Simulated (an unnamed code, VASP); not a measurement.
# Cross-check of LaCrGe3 between VASP and the unnamed code

Wanted: the spread between two codes on one cell, functional and k mesh.

Main program and level: unnamed code; plane waves, with VASP 6.6.1 beside it; single point at PBEsol, DFT+U.

### 1. Starting point

The structure is hexagonal, space group P6_3/mmc (No. 194). Conventional cell: a = 6.200 Å, b = 6.200 Å, c = 5.766 Å, α = 90.00°, β = 90.00°, γ = 120.00°. La has 12 Ge at 3.11 to 3.25 Å nearest. Nearest to Ge lie 2 Cr at 2.53 Å and 2 Ge at 2.60 Å and 4 La at 3.11 to 3.25 Å. Cr has 6 Ge at 2.53 Å nearest. Farther neighbours are not listed.

Coordinates:

```xyz
10
Lattice="6.2004 0.0000 0.0000 -3.1002 5.3697 0.0000 0.0000 0.0000 5.7660" Properties=species:S:1:pos:R:3 pbc="T T T"
La    3.1002    1.7899    1.4415
La    0.0000    3.5798    4.3245
Ge    1.7983    1.0382    4.3245
Ge   -1.3019    4.3315    1.4415
Ge    3.1002    3.2932    4.3245
Ge    1.3019    4.3315    1.4415
Ge    4.4021    1.0382    4.3245
Ge    0.0000    2.0765    1.4415
Cr    0.0000    0.0000    2.8830
Cr    0.0000    0.0000    0.0000
```

### 2. VASP: single point, PBEsol, DFT+U

With cell and atoms fixed, the geometry can't cause a difference; cores, projectors, grids and the points listed under the comparison can.

Lines of VASP's logs that name or quote its potential files are left out.

Contents of INCAR:

```
SYSTEM = LaCrGe3
PREC = Normal
ENCUT = 380
EDIFF = 1E-06
NELM = 150
ISMEAR = 0
SIGMA = 0.05
LREAL = .FALSE.
ALGO = Normal
GGA = PS
NBANDS = 80
LDAU = .TRUE.
LDAUTYPE = 2
LDAUL = -1 -1 2
LDAUU = 0 0 5
LDAUJ = 0 0 0
LDAUPRINT = 1
LASPH = .TRUE.
LMAXMIX = 6
LORBIT = 11
LWAVE = .FALSE.
LCHARG = .FALSE.
KPAR = 2
AMIX = 0.2
BMIX = 1E-04
AMIX_MAG = 0.8
BMIX_MAG = 1E-04
```

Contents of POSCAR:

```
LaCrGe3
1.0
    6.2004000000      0.0000000000      0.0000000000
   -3.1002000000      5.3697039136      0.0000000000
    0.0000000000      0.0000000000      5.7660000000
La Ge Cr
2 6 2
Direct
    0.6666666667      0.3333333333      0.2500000000
    0.3333333333      0.6666666667      0.7500000000
    0.3866999999      0.1933499999      0.7500000000
    0.1933499999      0.8066500001      0.2500000000
    0.8066500001      0.6133000001      0.7500000000
    0.6133000001      0.8066500001      0.2500000000
    0.8066500001      0.1933499999      0.7500000000
    0.1933499999      0.3866999999      0.2500000000
    0.0000000000      0.0000000000      0.5000000000
    0.0000000000      0.0000000000      0.0000000000
```

Contents of KPOINTS:

```
Automatic mesh
0
Gamma
3 3 3
0 0 0
```

PAW data sets: La, Ge_d and Cr_pv (PBE family, release 64).

Launch:

```bash
$ mpirun -np 2 vasp_std
```

Numbers of over 12 decimals in the logs are rounded to 6 here.

The program printed:

```text
[banner, memory and clock lines left out]
running    2 mpi-ranks, on    1 nodes
 distrk:  each k-point on    1 cores,    2 groups
 distr:  one band on    1 cores,    1 groups

 POSCAR found type information on POSCAR LaGeCr
 POSCAR found :  3 types and      10 ions
|                                                                             |
|               ----> ADVICE to this user running VASP <----                  |
|                                                                             |
|     You enforced a specific xc type in the INCAR file but a different       |
|     [... a line on the potential file left out ...]
|     I HOPE YOU KNOW WHAT YOU ARE DOING!                                     |
|                                                                             |

 LDA part: xc-table for (Slater+PW92), standard interpolation
 POSCAR, INCAR and KPOINTS ok, starting setup
 FFT: planning ... GRIDC
 FFT: planning ... GRID_SOFT
 FFT: planning ... GRID
 WAVECAR not read
 entering main loop
       N       E                     dE             d eps       ncg     rms          rms(c)
DAV:   1     0.161051889542E+04    0.16105E+04   -0.43811E+04  1112   0.332E+03
DAV:   2     0.392345901429E+03   -0.12182E+04   -0.11383E+04   960   0.944E+02
DAV:   3     0.112774381423E+02   -0.38107E+03   -0.36148E+03   984   0.292E+02
DAV:   4    -0.568513146760E+02   -0.68129E+02   -0.64866E+02  1376   0.111E+02
DAV:   5    -0.620793481351E+02   -0.52280E+01   -0.51283E+01  1648   0.352E+01    0.291E+01
DAV:   6    -0.763256485579E+02   -0.14246E+02   -0.32306E+02  1448   0.435E+01    0.484E+01
DAV:   7    -0.529412421465E+02    0.23384E+02   -0.99502E+01  1552   0.431E+01    0.774E+00
DAV:   8    -0.536677570897E+02   -0.72651E+00   -0.12185E+01  1680   0.114E+01    0.664E+00
DAV:   9    -0.531937920685E+02    0.47397E+00   -0.39186E+00  1552   0.755E+00    0.300E+00
DAV:  10    -0.532669915911E+02   -0.73200E-01   -0.88134E-01  1640   0.352E+00    0.251E+00
DAV:  11    -0.532292522049E+02    0.37739E-01   -0.14928E-01  1576   0.175E+00    0.166E+00
DAV:  12    -0.532462859586E+02   -0.17034E-01   -0.28731E-01  1440   0.238E+00    0.692E-01
DAV:  13    -0.532564828072E+02   -0.10197E-01   -0.55940E-02  1408   0.146E+00    0.512E-01
DAV:  14    -0.532601170474E+02   -0.36342E-02   -0.11395E-02  1744   0.495E-01    0.457E-01
[...]
DAV:  21    -0.532945963897E+02   -0.25550E-02   -0.10880E-02  1224   0.268E-01    0.127E-01
DAV:  22    -0.532952888166E+02   -0.69243E-03   -0.48245E-03  1432   0.185E-01    0.101E-01
DAV:  23    -0.532957239203E+02   -0.43510E-03   -0.25599E-03  1592   0.105E-01    0.587E-02
DAV:  24    -0.532958676808E+02   -0.14376E-03   -0.16663E-03  1432   0.985E-02    0.408E-02
DAV:  25    -0.532958853498E+02   -0.17669E-04   -0.15888E-04  1208   0.546E-02    0.199E-02
DAV:  26    -0.532958931009E+02   -0.77511E-05   -0.73058E-05  1192   0.243E-02    0.861E-03
DAV:  27    -0.532958942310E+02   -0.11301E-05   -0.17764E-05  1016   0.127E-02    0.588E-03
DAV:  28    -0.532958941776E+02    0.53398E-07   -0.18057E-06   832   0.964E-03
   1 F= -.53295894E+02 E0= -.53289715E+02  d E =-.123578E-01
```

Parts of OUTCAR (step 2):

```text
ion  position               nearest neighbor table
   1  0.667  0.333  0.250-   6 3.11   8 3.11   4 3.11   4 3.11   6 3.11   8 3.11   5 3.25   5 3.25
                             7 3.25   7 3.25   3 3.25   3 3.25
   2  0.333  0.667  0.750-   3 3.11   5 3.11   7 3.11   7 3.11   3 3.11   5 3.11   8 3.25   8 3.25
                             4 3.25   4 3.25   6 3.25   6 3.25
   3  0.387  0.193  0.750-   9 2.53  10 2.53   5 2.60   7 2.60   2 3.11   2 3.11   1 3.25   1 3.25

  LATTYP: Found a hexagonal cell.
 ALAT       =     6.2004000000
 C/A-ratio  =     0.9299400039

 Subroutine GETGRP returns: Found 24 space group operations
 (whereof 12 operations were pure point group operations)

The static configuration has the point symmetry D_3d.
 The point group associated with its full space group is D_6h.

 Found      6 irreducible k-points:

   k-points           NKPTS =      6   k-points in BZ     NKDIM =      6   number of bands    NBANDS=     80

   dimension x,y,z NGX =    30 NGY =   30 NGZ =   28
   dimension x,y,z NGXF=    60 NGYF=   60 NGZF=   56

   ENCUT  =  380.0 eV  27.93 Ry    5.28 a.u.   9.86  9.86  9.16*2*pi/ulx,y,z

   NELECT =     130.0000    total number of electrons

 k-points in reciprocal lattice and weights: Automatic mesh
   0.00000000  0.00000000  0.00000000       0.037
   0.33333333  0.00000000  0.00000000       0.222
   0.33333333  0.33333333  0.00000000       0.074
   0.00000000  0.00000000  0.33333333       0.074
   0.33333333  0.00000000  0.33333333       0.444
   0.33333333  0.33333333  0.33333333       0.148

atom =   9  type =  3  l = 2

 onsite density matrix

spin component  1

  0.5104  0.0000 -0.0000 -0.0803  0.0000
  0.0000  0.3284  0.0000 -0.0000 -0.0803
 -0.0000  0.0000  0.4355 -0.0000 -0.0000
 -0.0803 -0.0000 -0.0000  0.3284  0.0000
  0.0000 -0.0803 -0.0000  0.0000  0.5104

spin component  2

 occupancies and eigenvectors

  o =  0.2980  v =  0.0000  0.9353  0.0000 -0.0000  0.3537  0.0000  0.0000  0.0000  0.0000  0.0000      0.0000  0.0000  0.0000  0.0000  0.0000  0.0000  0.0000  0.0000  0.0000  0.0000
  o =  0.2980  v =  0.0000  0.0000  0.0000  0.0000  0.0000  0.0000  0.9353  0.0000 -0.0000  0.3537      0.0000  0.0000  0.0000  0.0000  0.0000  0.0000  0.0000  0.0000  0.0000  0.0000
  o =  0.2980  v =  0.0000  0.0000  0.0000  0.0000  0.0000 -0.3537  0.0000 -0.0000 -0.9353  0.0000      0.0000  0.0000  0.0000  0.0000  0.0000  0.0000  0.0000  0.0000  0.0000  0.0000
  o =  0.2980  v = -0.3537  0.0000 -0.0000 -0.9353  0.0000  0.0000  0.0000  0.0000  0.0000  0.0000      0.0000  0.0000  0.0000  0.0000  0.0000  0.0000  0.0000  0.0000  0.0000  0.0000
  o =  0.4355  v =  0.0000  0.0000 -1.0000  0.0000 -0.0000  0.0000  0.0000  0.0000  0.0000  0.0000      0.0000  0.0000  0.0000  0.0000  0.0000  0.0000  0.0000  0.0000  0.0000  0.0000
  o =  0.4355  v =  0.0000  0.0000  0.0000  0.0000  0.0000  0.0000  0.0000 -1.0000  0.0000 -0.0000      0.0000  0.0000  0.0000  0.0000  0.0000  0.0000  0.0000  0.0000  0.0000  0.0000
  o =  0.5408  v =  0.0000  0.0000  0.0000  0.0000  0.0000  0.0000 -0.3537 -0.0000  0.0000  0.9353      0.0000  0.0000  0.0000  0.0000  0.0000  0.0000  0.0000  0.0000  0.0000  0.0000
  o =  0.5408  v =  0.0000 -0.3537 -0.0000  0.0000  0.9353  0.0000  0.0000  0.0000  0.0000  0.0000      0.0000  0.0000  0.0000  0.0000  0.0000  0.0000  0.0000  0.0000  0.0000  0.0000
  o =  0.5408  v = -0.9353  0.0000  0.0000  0.3537  0.0000  0.0000  0.0000  0.0000  0.0000  0.0000      0.0000  0.0000  0.0000  0.0000  0.0000  0.0000  0.0000  0.0000  0.0000  0.0000
  o =  0.5408  v =  0.0000  0.0000  0.0000  0.0000  0.0000 -0.9353  0.0000  0.0000  0.3537  0.0000      0.0000  0.0000  0.0000  0.0000  0.0000  0.0000  0.0000  0.0000  0.0000  0.0000

atom =  10  type =  3  l = 2

 onsite density matrix

spin component  1

  0.5104  0.0000  0.0000  0.0803  0.0000
  0.0000  0.3284 -0.0000 -0.0000  0.0803
  0.0000 -0.0000  0.4355  0.0000 -0.0000
  0.0803 -0.0000  0.0000  0.3284 -0.0000
  0.0000  0.0803 -0.0000 -0.0000  0.5104

spin component  2

 occupancies and eigenvectors

  o =  0.2980  v =  0.0000 -0.9353  0.0000 -0.0000  0.3537  0.0000  0.0000  0.0000  0.0000  0.0000      0.0000  0.0000  0.0000  0.0000  0.0000  0.0000  0.0000  0.0000  0.0000  0.0000
  o =  0.2980  v =  0.0000  0.0000  0.0000  0.0000  0.0000  0.0000 -0.9353  0.0000 -0.0000  0.3537      0.0000  0.0000  0.0000  0.0000  0.0000  0.0000  0.0000  0.0000  0.0000  0.0000
  o =  0.2980  v =  0.0000  0.0000  0.0000  0.0000  0.0000 -0.3537  0.0000  0.0000  0.9353  0.0000      0.0000  0.0000  0.0000  0.0000  0.0000  0.0000  0.0000  0.0000  0.0000  0.0000
  o =  0.2980  v = -0.3537  0.0000  0.0000  0.9353  0.0000  0.0000  0.0000  0.0000  0.0000  0.0000      0.0000  0.0000  0.0000  0.0000  0.0000  0.0000  0.0000  0.0000  0.0000  0.0000
  o =  0.4355  v =  0.0000  0.0000  0.0000  0.0000  0.0000  0.0000 -0.0000 -1.0000  0.0000 -0.0000      0.0000  0.0000  0.0000  0.0000  0.0000  0.0000  0.0000  0.0000  0.0000  0.0000
  o =  0.4355  v =  0.0000 -0.0000 -1.0000  0.0000 -0.0000  0.0000  0.0000  0.0000  0.0000  0.0000      0.0000  0.0000  0.0000  0.0000  0.0000  0.0000  0.0000  0.0000  0.0000  0.0000
  o =  0.5408  v =  0.0000  0.3537 -0.0000  0.0000  0.9353  0.0000  0.0000  0.0000  0.0000  0.0000      0.0000  0.0000  0.0000  0.0000  0.0000  0.0000  0.0000  0.0000  0.0000  0.0000
  o =  0.5408  v =  0.0000  0.0000  0.0000  0.0000  0.0000  0.0000  0.3537 -0.0000  0.0000  0.9353      0.0000  0.0000  0.0000  0.0000  0.0000  0.0000  0.0000  0.0000  0.0000  0.0000
  o =  0.5408  v = -0.9353  0.0000 -0.0000 -0.3537  0.0000  0.0000  0.0000  0.0000  0.0000  0.0000      0.0000  0.0000  0.0000  0.0000  0.0000  0.0000  0.0000  0.0000  0.0000  0.0000
  o =  0.5408  v =  0.0000  0.0000  0.0000  0.0000  0.0000 -0.9353  0.0000 -0.0000 -0.3537  0.0000      0.0000  0.0000  0.0000  0.0000  0.0000  0.0000  0.0000  0.0000  0.0000  0.0000

 average (electrostatic) potential at core
       1 -95.4011       2 -95.4011       3 -70.4035       4 -70.4035       5 -70.4035
       6 -70.4035       7 -70.4035       8 -70.4035       9 -68.3102      10 -68.3102

 E-fermi :   8.4187

 k-point     1 :       0.0000    0.0000    0.0000
  band No.  band energies     occupation
    ...
     60       6.6949      2.00000
     61       6.6949      2.00000
     62       6.9073      2.00000
     63       7.8510      2.00000
     64       7.8510      2.00000
     65       8.7358      0.00000
     66       8.7358      0.00000
     67       8.7405      0.00000
     68       9.1976      0.00000
     69       9.1976      0.00000
    ...

 k-point     2 :       0.3333    0.0000    0.0000
  band No.  band energies     occupation
    ...
     60       6.7541      2.00000
     61       6.9851      2.00000
     62       7.0716      2.00000
     63       7.1453      2.00000
     64       7.9440      2.00000
     65       8.6187      0.00000
     66       8.8150      0.00000
     67       9.3460      0.00000
     68       9.5114      0.00000
     69       9.5415      0.00000
    ...

 k-point     3 :       0.3333    0.3333    0.0000
  band No.  band energies     occupation
    ...
     60       6.4424      2.00000
     61       7.0002      2.00000
     62       7.0002      2.00000
     63       7.8509      2.00000
     64       7.8509      2.00000
     65       8.7397      0.00000
     66       8.7397      0.00000
     67       8.9531      0.00000
     68       8.9531      0.00000
     69       9.1530      0.00000
    ...

 k-point     4 :       0.0000    0.0000    0.3333
  band No.  band energies     occupation
    ...
     61       7.5453      2.00000
     62       7.5453      2.00000
     63       7.7250      2.00000
     64       8.1611      2.00000
     65       8.1611      2.00000
     66       8.5792      0.00001
     67       8.5792      0.00001
     68       8.6634      0.00000
     69       9.5264      0.00000
     70       9.5264      0.00000
    ...

 k-point     5 :       0.3333    0.0000    0.3333
  band No.  band energies     occupation
    ...
     62       7.0576      2.00000
     63       7.5840      2.00000
     64       7.8150      2.00000
     65       8.1014      2.00000
     66       8.4261      0.83505
     67       9.0259      0.00000
     68       9.0725      0.00000
     69       9.4288      0.00000
     70       9.4422      0.00000
     71       9.7605      0.00000
    ...

 k-point     6 :       0.3333    0.3333    0.3333
  band No.  band energies     occupation
    ...
     62       6.7426      2.00000
     63       7.6686      2.00000
     64       7.6686      2.00000
     65       8.3121      1.99742
     66       8.3121      1.99742
     67       8.8279      0.00000
     68       9.2878      0.00000
     69       9.2878      0.00000
     70       9.5100      0.00000
     71       9.5215      0.00000
    ...

  Total       -4.5494792     -4.5494792     -8.2793691      0.0000000     -0.0000000      0.0000000
  in kB      -37.9688618    -37.9688618    -69.0976283      0.0000000     -0.0000000      0.0000000
  external PRESSURE =     -48.3451173 kB  Pullay stress =       0.0000000 kB

  energy-cutoff  :      380.00
  volume of cell :      191.98
      direct lattice vectors                 reciprocal lattice vectors
     6.200400000  0.000000000  0.000000000     0.161279917  0.093115004  0.000000000
    -3.100200000  5.369703914  0.000000000     0.000000000  0.186230007  0.000000000
     0.000000000  0.000000000  5.766000000     0.000000000  0.000000000  0.173430454

 POSITION                                       TOTAL-FORCE (eV/Angst)
 -----------------------------------------------------------------------------------
      3.10020      1.78990      1.44150         0.000000      0.000000      0.000000
     -0.00000      3.57980      4.32450         0.000000      0.000000      0.000000
      1.79827      1.03823      4.32450         0.117742      0.067978     -0.000000
     -1.30193      4.33147      1.44150         0.117742     -0.067978     -0.000000
      3.10020      3.29324      4.32450         0.000000     -0.135957     -0.000000
      1.30193      4.33147      1.44150        -0.117742     -0.067978      0.000000
      4.40213      1.03823      4.32450        -0.117742      0.067978      0.000000
     -0.00000      2.07646      1.44150        -0.000000      0.135957      0.000000
      0.00000      0.00000      2.88300         0.000000      0.000000      0.000000
      0.00000      0.00000      0.00000         0.000000      0.000000      0.000000
 -----------------------------------------------------------------------------------
    total drift:                               -0.000000      0.000000      0.000000

  FREE ENERGIE OF THE ION-ELECTRON SYSTEM (eV)
  ---------------------------------------------------
  free  energy   TOTEN  =       -53.2958941776 eV

  energy  without entropy=      -53.2835363396  energy(sigma->0) =      -53.28971526

 total charge
# of ion       s       p       d       f       tot
--------------------------------------------------
    1        2.023   5.615   0.759   0.201   8.598
    2        2.023   5.615   0.759   0.201   8.598
    3        1.145   1.223  10.031   0.000  12.399
    4        1.145   1.223  10.031   0.000  12.399
    5        1.145   1.223  10.031   0.000  12.399
    6        1.145   1.223  10.031   0.000  12.399
    7        1.145   1.223  10.031   0.000  12.399
    8        1.145   1.223  10.031   0.000  12.399
    9        0.286   6.270   4.195   0.000  10.751
   10        0.286   6.270   4.195   0.000  10.751
--------------------------------------------------
tot         11.488  31.106  70.094   0.402 113.089
```

This run has no spin polarisation, so a moment on Cr, if there is one, isn't seen. The k-mesh is coarse for a metal.

[end of part 1 of 2]

[Lines on the potential files, build, host, timing and source positions are cut from VASP's logs without a mark.]

[Logs are printed without paths, hosts, clocks, repeated set-up lines and the standing remarks that a program may print on its own settings, such as how far it seeks lower states.]

[Hosts, paths, dates, database ids (printed as entryN), source tags and the programs' standing remarks are cut or masked in the printed files.]
